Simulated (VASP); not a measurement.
# HfGeS (P4/nmm) in VASP: notebook, part 2 of 2

VASP 6.6.1. The steps go on from the part before.

### Step 3. Single point, PBEsol (equal strain along all axes, cell held: -2.0 %, then relaxed in part)

The input, INCAR:

```
PREC = Accurate
ENCUT = 520
EDIFF = 1E-7
ISMEAR = 0
SIGMA = 0.1
LREAL = False
LASPH = True
NELM = 80
ALGO = Normal
ISIF = 2
LWAVE = False
LCHARG = False
GGA = PS
NBANDS = 39
```

The input, KPOINTS:

```
Automatic mesh
0
Gamma
  10 10 6
```

The input, POSCAR:

```
HfGeS
1.0
    3.5131120873      0.0000000000      0.0000000000
    0.0000000000      3.5131120873      0.0000000000
    0.0000000000      0.0000000000      7.7408758493
Hf Ge S
2 2 2
Direct
    0.0000000000      0.5000000000      0.2763528359
    0.5000000000      0.0000000000      0.7236471641
    0.0000000000      0.0000000000      0.0000000000
    0.5000000000      0.5000000000      0.0000000000
    0.0000000000      0.5000000000      0.6184750342
    0.5000000000      0.0000000000      0.3815249658
```

Potentials or basis: VASP PAW PBE potentials, release 64 (Hf_pv, Ge_d, S).

Started as:

```
cat potpaw_PBE.64/Hf_pv/POTCAR potpaw_PBE.64/Ge_d/POTCAR potpaw_PBE.64/S/POTCAR > POTCAR
mpirun -np 1 vasp_std > vasp.out
```

OUTCAR:

```text
PREC = Accurate
   ENCUT = 520
   EDIFF = 1E-7
   ISMEAR = 0
   LREAL = False
   LASPH = True
   NELM = 80
   ISIF = 2
   GGA = PS

 ion  position               nearest neighbor table
   1  0.000  0.500  0.276-   6 2.61   6 2.61   6 2.61   6 2.61   5 2.65   3 2.77   4 2.77   4 2.77
                             3 2.77
   2  0.500  0.000  0.724-   5 2.61   5 2.61   5 2.61   5 2.61   6 2.65   3 2.77   3 2.77   4 2.77
                             4 2.77
   3  0.000  0.000  0.000-   4 2.48   4 2.48   4 2.48   4 2.48   2 2.77   2 2.77   1 2.77   1 2.77

   4  0.500  0.500  0.000-   3 2.48   3 2.48   3 2.48   3 2.48   2 2.77   1 2.77   1 2.77   2 2.77
[... 1222 lines left out ...]
  Total        5.3196435      5.3196435      5.5097864      0.0000000      0.0000000      0.0000000
  in kB       89.2111212     89.2111212     92.3998417      0.0000000      0.0000000      0.0000000
  external PRESSURE =      90.2740280 kB  Pullay stress =       0.0000000 kB

 VOLUME and BASIS-vectors are now :
 -----------------------------------------------------------------------------
  energy-cutoff  :      520.00
  volume of cell :       95.54
      direct lattice vectors                 reciprocal lattice vectors
     3.513112087  0.000000000  0.000000000     0.284647906  0.000000000  0.000000000
     0.000000000  3.513112087  0.000000000     0.000000000  0.284647906  0.000000000
     0.000000000  0.000000000  7.740875849     0.000000000  0.000000000  0.129184348

 POSITION                                       TOTAL-FORCE (eV/Angst)
 -----------------------------------------------------------------------------------
      0.00000      1.75656      2.13921        -0.000000     -0.000000      0.017376
      1.75656      0.00000      5.60166         0.000000     -0.000000     -0.017376
      0.00000      0.00000      0.00000         0.000000     -0.000000      0.000000
      1.75656      1.75656      0.00000         0.000000      0.000000      0.000000
      0.00000      1.75656      4.78754         0.000000     -0.000000      0.023095
      1.75656      0.00000      2.95334        -0.000000      0.000000     -0.023095
 -----------------------------------------------------------------------------------
    total drift:                                0.000000      0.000000     -0.000000

  FREE ENERGIE OF THE ION-ELECTRON SYSTEM (eV)
  ---------------------------------------------------
  free  energy   TOTEN  =       -46.5119056898 eV

  energy  without entropy=      -46.5056427553  energy(sigma->0) =      -46.50877422
```

OSZICAR:

```text
N       E                     dE             d eps       ncg     rms          rms(c)
DAV:   1     0.566840897102E+03    0.56684E+03   -0.28962E+04  8506   0.326E+03
DAV:   2     0.528404662449E+02   -0.51400E+03   -0.48916E+03  6584   0.833E+02
DAV:   3    -0.427282224479E+02   -0.95569E+02   -0.92713E+02  7604   0.184E+02
DAV:   4    -0.485758682016E+02   -0.58476E+01   -0.58071E+01  8385   0.496E+01
DAV:   5    -0.487195680217E+02   -0.14370E+00   -0.14347E+00  8266   0.864E+00    0.672E+01
DAV:   6    -0.466263911146E+02    0.20932E+01   -0.57734E+00  9160   0.995E+00    0.434E+01
DAV:   7    -0.465628442963E+02    0.63547E-01   -0.14345E+00  8953   0.858E+00    0.604E+00
DAV:   8    -0.465131737497E+02    0.49671E-01   -0.20240E-01  7867   0.252E+00    0.147E+00
DAV:   9    -0.465120323531E+02    0.11414E-02   -0.25678E-02  9304   0.147E+00    0.415E-01
DAV:  10    -0.465119127722E+02    0.11958E-03   -0.12891E-03  8141   0.211E-01    0.192E-01
DAV:  11    -0.465119095863E+02    0.31858E-05   -0.14755E-04  8977   0.885E-02    0.567E-02
DAV:  12    -0.465119059992E+02    0.35871E-05   -0.14731E-05  9175   0.372E-02    0.117E-02
DAV:  13    -0.465119056935E+02    0.30568E-06   -0.21055E-06  8090   0.799E-03    0.405E-03
DAV:  14    -0.465119056898E+02    0.37153E-08   -0.23296E-07  6029   0.468E-03
   1 F= -.46511906E+02 E0= -.46508774E+02  d E =-.626293E-02
```

stdout:

```text
POSCAR found type information on POSCAR HfGeS
 POSCAR found :  3 types and       6 ions
 scaLAPACK will be used
 -----------------------------------------------------------------------------
|                                                                             |
|                                                                             |
|     You enforced a specific xc type in the INCAR file but a different       |
|     I HOPE YOU KNOW WHAT YOU ARE DOING!                                     |
|                                                                             |
 -----------------------------------------------------------------------------

 LDA part: xc-table for (Slater+PW92), standard interpolation
 POSCAR, INCAR and KPOINTS ok, starting setup
 FFT: planning ... GRIDC
 FFT: planning ... GRID_SOFT
 FFT: planning ... GRID
 WAVECAR not read
 entering main loop
```

Run time: 3.1 min. Hardware: 1 thread of AMD EPYC 9R45 (Zen 5), shared host; peak memory 0.37 GiB.

Results:

| Item | Value |
| --- | --- |
| Free energy | -46.5119 eV |
| Pressure | 9.0 GPa |
| Largest force | 0.023 eV/Å |
| Band gap on the k mesh | zero (bands 30 and 31 overlap by 0.59 eV) |

Forces on the atoms (eV/Å):
```
Hf   0.000  0.000  0.017
Hf   0.000  0.000 -0.017
Ge   0.000  0.000  0.000
Ge   0.000  0.000  0.000
S    0.000  0.000  0.023
S    0.000  0.000 -0.023
```

Levels at points of the mesh, in eV from the Fermi level:
| k point | band 26 | band 27 | band 28 | band 29 | band 30 | band 31 | band 32 | band 33 | band 34 | band 35 |
| --- | --- | --- | --- | --- | --- | --- | --- | --- | --- | --- |
| (0.00, 0.00, 0.00) | -3.24 | -2.78 | -2.58 | -2.58 | -1.48 | -0.33 | 0.31 | 1.12 | 1.38 | 1.38 |
| (0.50, 0.00, 0.00) | -4.48 | -2.26 | -2.26 | -0.76 | -0.76 | 0.66 | 0.66 | 1.77 | 1.77 | 3.09 |
| (0.50, 0.50, 0.00) | -5.35 | -4.39 | -4.39 | -2.81 | -2.81 | 2.83 | 2.83 | 2.98 | 2.98 | 3.69 |
| (0.00, 0.00, 0.50) | -3.30 | -3.30 | -3.21 | -2.57 | -2.57 | 0.36 | 1.15 | 1.25 | 1.42 | 1.62 |
| (0.50, 0.00, 0.50) | -4.90 | -2.49 | -2.49 | -0.38 | -0.38 | 0.85 | 0.85 | 1.71 | 1.71 | 2.55 |
| (0.50, 0.50, 0.50) | -4.37 | -4.34 | -4.34 | -2.93 | -2.93 | 1.36 | 1.36 | 3.00 | 3.00 | 3.17 |

Caveat: the cell differs from its parent crystal (equal strain along all axes, cell held: -2.0 %, then relaxed in part); the cell stands under pressure; the PAW data sets were made with another functional, which shifts forces and pressure a little; spin-orbit coupling is left out, which moves the levels of the heavy elements.
